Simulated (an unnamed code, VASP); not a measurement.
# LaCo2P2 in two plane-wave programs, part 2 of 3

One calculation is typed for both programs; each brings its own data sets and cutoff. How far apart do they land?

VASP 6.6.1 and the unnamed code.

So far: The structure; VASP: single point, PBEsol.

**3. The unnamed code: single point, PBEsol**

Level of this step: the unnamed code beside VASP: Kohn-Sham DFT, plane waves, PBEsol (unnamed code).

The unnamed code runs on its default PAW (the set named soft_2) files.

The same cell, functional, mesh and smearing now go to the unnamed code, which takes its cutoff from its data sets.

Input file input.yaml:

```yaml
crystal:
  lattice:
    - [-1.9001893235, 1.9001893235, 5.5070500327]
    - [1.9001893235, -1.9001893235, 5.5070500327]
    - [1.9001893235, 1.9001893235, -5.5070500327]
  atoms:
    - { symbol: La, position: [0.0, 0.0, 0.0] }
    - { symbol: Co, position: [0.25, 0.75, 0.5], spin: 2.0 }
    - { symbol: Co, position: [0.75, 0.25, 0.5], spin: 2.0 }
    - { symbol: P, position: [0.64965091, 0.64965091, 0.0] }
    - { symbol: P, position: [0.35034909, 0.35034909, 0.0] }
hamiltonian:
  xc: pbesol
  pseudopotentials: { kind: paw }
magnetization:
  spin_polarized: true
kpoints:
  mp_grid: { grid: [12, 12, 12] }
scf:
  occupations: { method: methfessel_paxton, width: 0.15 }
  n_extra_bands: 9
output:
  forces: true
  stress: true
  eigenvalues: true
```

Command:

```bash
$ dft run input.yaml --threads 2 --pin off --max-ram 4608MiB --backend cpu --events-out ev --progress --plain --runs-dir out
```

Numbers of over 12 decimals in the logs are rounded to 6 here.

The log of the run:

```text
basis.fft_grid_basis auto: the FFT boxes are laid along the combinations [[1, 0, 1], [0, 1, 1], [0, 0, 1]] of the cell's own vectors, 3.800, 3.800 and 6.128 Å long. The dense box has 27×27×45 points. Along the cell's own vectors, as sized, it would have 45×45×45, 2.78 times as many. Of the 16 symmetry operations that the crystal satisfies within crystal.symmetry.tolerance (time reversal apart; of a slab, those that k [...]
scf.n_extra_bands = 9 over 28 filled bands (N_el = 55.0): the run solves 37 bands
Engine: dft, aarch64-unknown-linux-gnu
Pseudopotentials: kind: paw
Pseudopotential: La, paw, valence charge 11, recommended cutoff 420 eV (normal), La.paw
Pseudopotential: Co, paw, valence charge 17, recommended cutoff 420 eV (normal), Co.paw
Pseudopotential: P, paw, valence charge 5, recommended cutoff 420 eV (normal), P.paw
Functional definition: PBEsol
  exchange = pbesol_x
  correlation = pbesol_c
Crystal: 5 atoms, lattice volume = 79.538 Å³
Basis set: ecut = 420 eV, 1567 PW (Γ), FFT grids on a1+a3, a2+a3, a3, exchange–correlation on 54×54×90 points (8 copies of the dense FFT grid, shifted against one another)
Bands: 37, of which v1, the nominal top of the filled ones, is band 28 counted from 1 (27 counted from 0)
Symmetry: 16 space group operations
Space group: I4/mmm (ITA 139), of the structure as read, at distance tolerance 4.3e-5 Å
Magnetic group: BNS 139.531 (UNI 1191), of the structure as read, at distance tolerance 4.3e-5 Å
k-points: 163 of 1728
Non-local potential: La, projectors of the file, l = 0: 3, l = 1: 2, l = 2: 2, l = 3: 3
Non-local potential: Co, projectors of the file, l = 0: 3, l = 1: 2, l = 2: 3, l = 3: 1
Non-local potential: P, projectors of the file, l = 0: 2, l = 1: 2, l = 2: 2
PAW form: soft (Blöchl's): semilocal exchange-correlation on the pseudo side does not see the compensation charge
PAW frozen core: La, regenerated for the run's functional, and the local potential with it (the file was generated under x = pbe(κ = 0.804, μ = 0.219515), c = pbe(β = 0.066725))
PAW frozen core: Co, regenerated for the run's functional, and the local potential with it (the file was generated under x = pbe(κ = 0.804, μ = 0.219515), c = pbe(β = 0.066725))
PAW frozen core: P, regenerated for the run's functional, and the local potential with it (the file was generated under x = pbe(κ = 0.804, μ = 0.219515), c = pbe(β = 0.066725))
PAW one-centre angular grid: La, 590 points (default); XC on 64 Gauss nodes
PAW one-centre angular grid: Co, 590 points (default); XC on 64 Gauss nodes
PAW one-centre angular grid: P, 110 points (default); XC on 64 Gauss nodes
Initial density: superposition of atomic densities (chi_scale 0.1, normalization cell, long waves kept (reshape's long-wave potential 0.01 eV rms))
Starting moments: Σ|m| = 4 μB on 2 of 5 sites
Initial wavefunctions: pseudopotential atomic-orbital guess
Functional: x = pbesol(κ = 0.804, μ = 0.123457), c = pbesol(β = 0.046)
SCF iter   1: F=—  HF=-17838.689131 eV  |F-HF|=—  |Δ(HF+E_count)|=         —  Δρ=2.21e-1 (↑2.21e-1 ↓3.80e-2)  dr2=4.32e1  dr2_m=7.66e0  M=0.579 μB ∫|m|=1.498 μB  β_m=0.30  ethr=3.10e-3  ⟨swp⟩=5.1  Hψ=46589  notcnv=0
Mixer restart at iter 1: flushing history
preconditioner: auto → Kerker (q_TF=auto, 2.566 Å⁻¹)  [metal: Δε(μ)=0.004 eV  Ē_g=7.353 eV  σ=0.150 eV  W_gap=0.01  n_scr=24 (ndim 8)  ℏωp=25.3 eV  f_vac=0.000  D(μ)=4.13/eV (n_scr^D=32)]
spin=Collinear: Kerker preconditioning applied to the charge; magnetization (m = ρ↑ − ρ↓) channel mixes plain (no charge-response kernel on spin).
SCF iter   2: F=—  HF=-17828.022864 eV  |F-HF|=—  |Δ(HF+E_count)|=    1.07e1  Δρ=7.69e-2 (↑4.84e-2 ↓7.69e-2)  dr2=1.05e0  dr2_m=2.68e0  M=1.158 μB ∫|m|=1.465 μB  β_m=0.32  ethr=3.10e-3  ⟨swp⟩=3.9  Hψ=32666  notcnv=0  defer=441
SCF iter   3: F=—  HF=-17829.796172 eV  |F-HF|=—  |Δ(HF+E_count)|=    1.77e0  Δρ=5.56e-2 (↑3.99e-2 ↓5.56e-2)  dr2=3.73e-1  dr2_m=1.59e0  M=1.047 μB ∫|m|=1.326 μB  β_m=0.57  ethr=1.90e-3  ⟨swp⟩=2.0  Hψ=20654  notcnv=0  defer=1096
SCF iter   4: F=—  HF=-17832.442444 eV  |F-HF|=—  |Δ(HF+E_count)|=    2.65e0  Δρ=2.99e-2 (↑2.00e-2 ↓2.99e-2)  dr2=1.81e0  dr2_m=2.14e-2  M=1.086 μB ∫|m|=1.193 μB  β_m=0.67  ethr=6.79e-4  ⟨swp⟩=3.1  Hψ=24050  notcnv=0  defer=1096
SCF iter   5: F=—  HF=-17832.740998 eV  |F-HF|=—  |Δ(HF+E_count)|=   2.99e-1  Δρ=3.67e-3 (↑3.59e-3 ↓3.67e-3)  dr2=1.08e-1  dr2_m=1.53e-3  M=1.033 μB ∫|m|=1.141 μB  β_m=0.67  ethr=6.79e-4  ⟨swp⟩=2.5  Hψ=22472  notcnv=0  defer=1120
SCF iter   6: F=—  HF=-17832.726128 eV  |F-HF|=—  |Δ(HF+E_count)|=   1.49e-2  Δρ=4.47e-3 (↑4.47e-3 ↓2.16e-3)  dr2=2.28e-2  dr2_m=1.64e-3  M=1.022 μB ∫|m|=1.131 μB  β_m=0.84  ethr=1.96e-4  ⟨swp⟩=2.2  Hψ=17162  notcnv=0  defer=945
SCF iter   7: F=—  HF=-17832.724918 eV  |F-HF|=—  |Δ(HF+E_count)|=   1.21e-3  Δρ=8.10e-4 (↑7.31e-4 ↓8.10e-4)  dr2=2.16e-3  dr2_m=6.38e-5  M=1.008 μB ∫|m|=1.111 μB  β_m=0.92  ethr=4.15e-5  ⟨swp⟩=2.0  Hψ=23207  notcnv=0  defer=946
SCF iter   8: F=—  HF=-17832.724931 eV  |F-HF|=—  |Δ(HF+E_count)|=   1.39e-5  Δρ=2.21e-4 (↑2.21e-4 ↓1.78e-4)  dr2=1.11e-4  dr2_m=8.24e-6  M=1.009 μB ∫|m|=1.112 μB  β_m=0.96  ethr=3.93e-6  ⟨swp⟩=2.0  Hψ=21879  notcnv=0  defer=930
SCF iter   9: F=—  HF=-17832.724918 eV  |F-HF|=—  |Δ(HF+E_count)|=   1.35e-5  Δρ=1.22e-4 (↑1.22e-4 ↓9.82e-5)  dr2=3.93e-5  dr2_m=3.45e-7  M=1.009 μB ∫|m|=1.111 μB  β_m=0.98  ethr=2.02e-7  ⟨swp⟩=2.0  Hψ=20096  notcnv=0  defer=929
SCF iter  10: F=—  HF=-17832.706608 eV  |F-HF|=—  |Δ(HF+E_count)|=         —  Δρ=2.20e-4 (↑2.20e-4 ↓2.18e-4)  dr2=1.15e-5  dr2_m=3.20e-5  M=1.003 μB ∫|m|=1.111 μB  β_m=0.98  ethr=7.14e-8  ⟨swp⟩=2.0  Hψ=15840  notcnv=0  defer=929
Mixer restart at iter 10: flushing history
iteration 10: the input's own smearing fills from here on; a Gaussian of 0.15 eV has filled iterations ahead of it
SCF iter  11: F=—  HF=-17832.706635 eV  |F-HF|=—  |Δ(HF+E_count)|=   2.72e-5  S|Δr|=    0.00e0  Δρ=1.78e-4 (↑5.79e-5 ↓1.78e-4)  dr2=2.76e-5  dr2_m=3.95e-6  M=1.002 μB ∫|m|=1.112 μB  β_m=0.99  ethr=2.08e-8  ⟨swp⟩=2.0  Hψ=17811  notcnv=0  defer=929
SCF iter  12: F=—  HF=-17832.706675 eV  |F-HF|=—  |Δ(HF+E_count)|=   4.05e-5  S|Δr|=    0.00e0  Δρ=5.07e-4 (↑5.07e-4 ↓3.60e-4)  dr2=4.51e-4  dr2_m=4.34e-6  M=1.003 μB ∫|m|=1.113 μB  β_m=0.63  ethr=2.08e-8  ⟨swp⟩=2.6  Hψ=20854  notcnv=0  defer=929  recentre
SCF iter  13: F=—  HF=-17832.706635 eV  |F-HF|=—  |Δ(HF+E_count)|=   4.04e-5  S|Δr|=    0.00e0  Δρ=5.26e-5 (↑1.37e-5 ↓5.26e-5)  dr2=1.44e-6  dr2_m=6.33e-7  M=1.002 μB ∫|m|=1.113 μB  β_m=0.81  ethr=2.08e-8  ⟨swp⟩=2.4  Hψ=20703  notcnv=0  defer=929
SCF iter  14: F=—  HF=-17832.706635 eV  |F-HF|=—  |Δ(HF+E_count)|=   7.27e-8  S|Δr|=    0.00e0  Δρ=1.80e-5 (↑1.80e-5 ↓1.06e-5)  dr2=4.89e-7  dr2_m=1.11e-8  M=1.002 μB ∫|m|=1.114 μB  β_m=0.83  ethr=2.63e-9  ⟨swp⟩=2.0  Hψ=18757  notcnv=0  defer=929
iter 15 met the thresholds in force, and the SCF goes on: an eigenvalue changes by 1.34 meV, over its tolerance of 0.50 meV (output.eigenvalues, Limitations)
SCF iter  15: F=-17832.706635 eV  HF=-17832.706635 eV  |F-HF|=8.22e-8  |Δ(HF+E_count)|=   2.97e-8  S|Δr|=    0.00e0  Δρ=7.23e-6 (↑7.23e-6 ↓4.70e-6)  dr2=8.51e-8  dr2_m=1.48e-9  M=1.002 μB ∫|m|=1.114 μB  β_m=0.79  ethr=1.82e-10  ⟨swp⟩=10.8  Hψ=54790  notcnv=0
SCF iter  16: F=-17832.706635 eV  HF=-17832.706635 eV  |F-HF|=1.35e-10  |Δ(HF+E_count)|=   7.32e-9  S|Δr|=    0.00e0  Δρ=4.67e-7 (↑3.33e-7 ↓4.67e-7)  dr2=3.63e-10  dr2_m=1.60e-11  M=1.002 μB ∫|m|=1.114 μB  ethr=1.55e-10  ⟨swp⟩=2.9  Hψ=35389  notcnv=0
SCF 1 converged in 16 iterations: F = -17832.706635 eV  dr2 = 3.63e-10
  greatest PAW one-centre occupation: 1.001 electrons in one spin orbital (limit 2), on the Co atom at site 2 (counted from 0), in its partial waves of l = 1
this state was not tested for a lower state beside it, because cold or Methfessel-Paxton smearing, or corrected tetrahedra, fill the levels in a way that the test cannot read (fill_not_monotonic; see scf.lower_state_search)
SCF converged after 16 iterations
an eigenvalue changed by more than its tolerance at an iteration that met the thresholds in force, so the SCF went on 1 time: the last check found none over its tolerance
Magnetization: 1.0025 μB (28.0012 up, 26.9988 down)
Absolute magnetization: 1.1154 μB (∫|ρ↑−ρ↓|, with the PAW one-centre terms)
Spin contamination: 0.0266 ħ² per cell (⟨S²⟩ above its minimum at these occupations)
Per-site moments (μB) at R_I (Å): [(0.00454495, 1.300405), (0.493341, 0.906779), (0.493341, 0.906779), (0.00465875, 0.906779), (0.00465875, 0.906779)]
Free energy (F): -17832.706635 eV
Harris-Foulkes:  -17832.706635 eV  (|F-HF|=1.35e-10)
Internal energy: -17832.707968 eV  (E = F + TS)
E sigma→0 (E₀):  -17832.706968 eV
Entropy (-TS):   0.001332 eV (0.266 meV/atom)
Fermi energy:    14.242889 eV
--- Per-component energies (eV) ---
  E_band       = -578.527555
  E_kinetic    = 1253.120980
  E_local      = -9144.301494  (includes V_loc(G=0)·N_el)
  E_nonlocal   = 1079.807791
  E_hartree    = 3989.671700
  E_xc         = -581.060161
  E_vxc        = -684.596074  (∫ρ·V_xc dr)
  E_paw        = -9406.246551  (= ΣΔE_a)
  E_vpaw       = -1061.904317  (= ΣTr[D̂ρ^β])
  E_aug_tail   = 0.000151  (compensation charges beyond the density's cutoff)
  E_ewald      = -5024.338922
  E_core_change = 0.638540  (= ΣΔE_core)
  E_smearing   = 0.001332  (= −TS)
  E_closure    = 0.000000  (closes the sum)
  Σ components = -17832.706635   (vs F -17832.706635, Δ=0.00e0)
--- Forces (eV/Å), atoms counted from 1 ---
  atom   1  La    -0.00000000     0.00000000     0.00000000
  atom   2  Co     0.00000000     0.00000000     0.00000000
  atom   3  Co     0.00000000    -0.00000000     0.00000000
  atom   4  P      0.00000000    -0.00000000    -0.29853708
  atom   5  P      0.00000000     0.00000000     0.29853708
  max |Σ_I F_I| component: 5.55e-17 eV/Å
--- Stress (GPa, compression-positive) ---
       -4.367707       0.000000       0.000000
        0.000000      -4.367707       0.000000
        0.000000       0.000000      -2.433706
  P = ⅓ Tr σ = -3.7230 GPa (-37.230 kbar)
--- Band table (eV; the first three rows and the last of 326) ---
  k-point 0 ↑: bands = [... 24 lower, 13.1211, 13.1211, 13.4562, 13.5066, 15.7403, 15.7403, 16.1580, 16.3042, ... 5 higher]
  k-point 1 ↑: bands = [... 24 lower, 12.9574, 13.0237, 13.6015, 13.6045, 15.2855, 15.8315, 16.2829, 16.3534, ... 5 higher]
  k-point 2 ↑: bands = [... 24 lower, 12.7446, 12.7907, 13.7517, 13.8145, 14.5846, 16.0458, 16.3233, 16.5004, ... 5 higher]
  k-point 162 ↓: bands = [... 24 lower, 13.7339, 13.7339, 14.4159, 14.5027, 14.7906, 15.9517, 16.3774, 16.3774, ... 5 higher]
```

It took 66 s on 2 threads of Arm Neoverse V2, shared host; peak memory 0.89 GiB.

The run ends at a pressure of -3.72 GPa, with forces up to 0.30 eV/Å.

**4. Side by side**

Known differences besides the PAW data sets themselves: the data sets hold 55 valence electrons in the unnamed code (default PAW (the set named soft_2) files) and 39 in VASP; the cutoff is 420 eV in the unnamed code and 400 eV in VASP; the unnamed code makes its cores anew for this functional, VASP keeps those of its PBE data sets; VASP leaves aspherical gradient terms in its spheres out (LASPH is not set), the unnamed code keeps them; site moments are counted in spheres of each program's own size. Total energies have different zeros and are not compared.

The two programs side by side:

```csv
quantity,unnamed code,VASP,difference
pressure (GPa),-3.72,-3.85,+0.12
total moment (μB),1.00,1.00,0.00
moment on Co2 (μB),0.49,0.49,0.00
moment on Co3 (μB),0.49,0.49,0.00
```

Forces (eV/Å; atoms numbered as in POSCAR):

```csv
atom,"unnamed code x, y, z","VASP x, y, z"
La1,"0.000, 0.000, 0.000","0.000, 0.000, 0.000"
Co2,"0.000, 0.000, 0.000","0.000, 0.000, 0.000"
Co3,"0.000, 0.000, 0.000","0.000, 0.000, 0.000"
P4,"0.000, 0.000, -0.299","0.000, 0.000, -0.328"
P5,"0.000, 0.000, 0.299","0.000, 0.000, 0.328"
```

The forces differ by 11 meV/Å r.m.s., which is 8.9 % of the r.m.s. force of 0.12 eV/Å (both taken over all components). The unnamed code's pressure holds a Pulay correction of 0.07 GPa; VASP's holds none.

**5. The unnamed code: single point, LDA**

A single point gives forces, pressure and levels at one fixed geometry, so differences don't come from the geometry; what else differs is listed under the comparison.

input.yaml: that of step 3 with these lines changed.

```diff
@@ -12,3 +12,3 @@
 hamiltonian:
-  xc: pbesol
+  xc: lda
   pseudopotentials: { kind: paw }
```

The log of the run:

```text
[...]
Crystal: 5 atoms, lattice volume = 79.538 Å³
Basis set: ecut = 420 eV, 1567 PW (Γ), FFT grids on a1+a3, a2+a3, a3
Bands: 37, of which v1, the nominal top of the filled ones, is band 28 counted from 1 (27 counted from 0)
Symmetry: 16 space group operations
[...]
k-points: 163 of 1728
[...]
k-point 1 ↑: bands = [... 24 lower, 12.8092, 12.8625, 13.4479, 13.5037, 15.1077, 15.6267, 16.0444, 16.1064, ... 5 higher]
  k-point 2 ↑: bands = [... 24 lower, 12.5940, 12.6314, 13.6445, 13.6635, 14.4252, 15.8258, 16.0928, 16.2465, ... 5 higher]
  k-point 162 ↓: bands = [... 24 lower, 13.5593, 13.5593, 14.1218, 14.2935, 14.5947, 15.7234, 16.1368, 16.1368, ... 5 higher]
[key lines of the parts left out:]
SCF converged after 17 iterations
Magnetization: 0.9470 μB (27.9735 up, 27.0265 down)
Free energy (F): -17659.100165 eV
Fermi energy:    14.091004 eV
P = ⅓ Tr σ = -7.3225 GPa (-73.225 kbar)
```

Elapsed: 69 s, on 2 threads; peak memory 0.87 GiB; 2.3 min of CPU time.

The run ends at a pressure of -7.32 GPa, with forces up to 0.049 eV/Å.

**6. VASP: single point, LDA**

The same cell, functional (in two slightly different forms), mesh and smearing now go to VASP, with its own data sets and cutoff.

Input file INCAR:

```
SYSTEM = LaCo2P2
PREC = Accurate
ENCUT = 400
EDIFF = 1E-06
NELM = 150
ISMEAR = 1
SIGMA = 0.15
LREAL = .FALSE.
ALGO = Normal
GGA = CA
NBANDS = 28
ISPIN = 2
MAGMOM = 0 2 2 0 0
LMAXMIX = 6
AMIX = 0.2
BMIX = 1E-04
AMIX_MAG = 0.8
BMIX_MAG = 1E-04
LORBIT = 11
LWAVE = .FALSE.
LCHARG = .FALSE.
KPAR = 4
```

Input file POSCAR:

```
LaCo2P2
1.0
   -1.9001893235      1.9001893235      5.5070500327
    1.9001893235     -1.9001893235      5.5070500327
    1.9001893235      1.9001893235     -5.5070500327
La Co P
1 2 2
Direct
    0.0000000000      0.0000000000      0.0000000000
    0.2500000000      0.7500000000      0.5000000000
    0.7500000000      0.2500000000      0.5000000000
    0.6496509100      0.6496509100      0.0000000000
    0.3503490900      0.3503490900      0.0000000000
```

Input file KPOINTS:

```
Automatic mesh
0
Gamma
12 12 12
0 0 0
```

PAW data sets: La, Co and P (LDA family, release 64).

Command:

```bash
$ mpirun -np 4 vasp_std
```

The log of the run:

```text
[banner, memory and clock lines left out]
running    4 mpi-ranks, on    1 nodes
[...]
LDA part: xc-table for (Slater(with rela. corr.)+CA(PZ))
 , standard interpolation
 POSCAR, INCAR and KPOINTS ok, starting setup
[...]
entering main loop
       N       E                     dE             d eps       ncg     rms          rms(c)
DAV:   1     0.264121053787E+03    0.26412E+03   -0.12699E+04 18896   0.158E+03
DAV:   2     0.221714435420E+01   -0.26190E+03   -0.24448E+03 19564   0.302E+02
DAV:   3    -0.396228255757E+02   -0.41840E+02   -0.39337E+02 24408   0.131E+02
DAV:   4    -0.433048559841E+02   -0.36820E+01   -0.35070E+01 33432   0.400E+01
[...]
DAV:  15    -0.394475412309E+02    0.61656E-05   -0.45561E-05 30176   0.479E-02    0.305E-02
DAV:  16    -0.394475421494E+02   -0.91849E-06   -0.16828E-05 30980   0.283E-02    0.112E-02
DAV:  17    -0.394475422385E+02   -0.89126E-07   -0.20785E-06 21812   0.146E-02
   1 F= -.39447542E+02 E0= -.39448798E+02  d E =0.376596E-02  mag=     0.9104
```

Parts of OUTCAR (step 6):

```text
  Total       -4.1960839     -4.1960839     -2.5924318      0.0000000      0.0000000     -0.0000000
  in kB      -84.5243784    -84.5243784    -52.2209977      0.0000000      0.0000000     -0.0000000
  external PRESSURE =     -73.7565848 kB  Pullay stress =       0.0000000 kB

 POSITION                                       TOTAL-FORCE (eV/Angst)
 -----------------------------------------------------------------------------------
      0.00000      0.00000      0.00000         0.000000      0.000000      0.000000
      1.90019      0.00000      2.75353         0.000000      0.000000      0.000000
      0.00000      1.90019      2.75353         0.000000      0.000000     -0.000000
      0.00000      0.00000      7.15532        -0.000000     -0.000000     -0.069632
      0.00000      0.00000      3.85878         0.000000      0.000000      0.069632
 -----------------------------------------------------------------------------------
    total drift:                                0.000000     -0.000000     -0.000000

  FREE ENERGIE OF THE ION-ELECTRON SYSTEM (eV)
  ---------------------------------------------------
  free  energy   TOTEN  =       -39.4475422385 eV

  energy  without entropy=      -39.4513082013  energy(sigma->0) =      -39.44879756

 magnetization (x)
# of ion       s       p       d       f       tot
--------------------------------------------------
    1       -0.000   0.001   0.008  -0.001   0.008
    2        0.007   0.001   0.431   0.000   0.439
    3        0.007   0.001   0.431   0.000   0.439
    4        0.001   0.007   0.000   0.000   0.008
    5        0.001   0.007   0.000   0.000   0.008
--------------------------------------------------
tot          0.016   0.017   0.869  -0.001   0.901

[... 2 parts as in an earlier step ...]

[... 1 further part left out ...]
[key lines of the parts left out:]
E-fermi :   9.9289
```

The run ends at a pressure of -7.38 GPa, with forces up to 0.070 eV/Å.

**7. Differences**

What differs besides the data sets and the points named for the pairs above, as far as they apply: the two LDA forms differ slightly; the unnamed code makes its cores anew for this functional, VASP keeps those of its LDA data sets. Total energies have different zeros and are not compared.

Compared:

```csv
quantity,unnamed code,VASP,difference
pressure (GPa),-7.32,-7.38,+0.05
total moment (μB),0.95,0.91,+0.04
moment on Co2 (μB),0.46,0.44,+0.02
moment on Co3 (μB),0.46,0.44,+0.02
```

Forces (eV/Å; atoms numbered as in POSCAR):

```csv
atom,"unnamed code x, y, z","VASP x, y, z"
La1,"0.000, 0.000, 0.000","0.000, 0.000, 0.000"
Co2,"0.000, 0.000, 0.000","0.000, 0.000, 0.000"
Co3,"0.000, 0.000, 0.000","0.000, 0.000, 0.000"
P4,"0.000, 0.000, -0.049","0.000, 0.000, -0.070"
P5,"0.000, 0.000, 0.049","0.000, 0.000, 0.070"
```

The forces differ by 7.5 meV/Å r.m.s., which is 29.4 % of the r.m.s. force of 0.03 eV/Å (both taken over all components). The unnamed code's pressure holds a Pulay correction of 0.10 GPa; VASP's holds none.

(Part 2 of 3 ends here.)

[Lines on the potential files, build, host, timing and source positions are cut from VASP's logs without a mark.]

[Logs are printed without paths, hosts, clocks, repeated set-up lines and the standing remarks that a program may print on its own settings, such as how far it seeks lower states.]

[Hosts, paths, dates, database ids (printed as entryN), source tags and the programs' standing remarks are cut or masked in the printed files.]
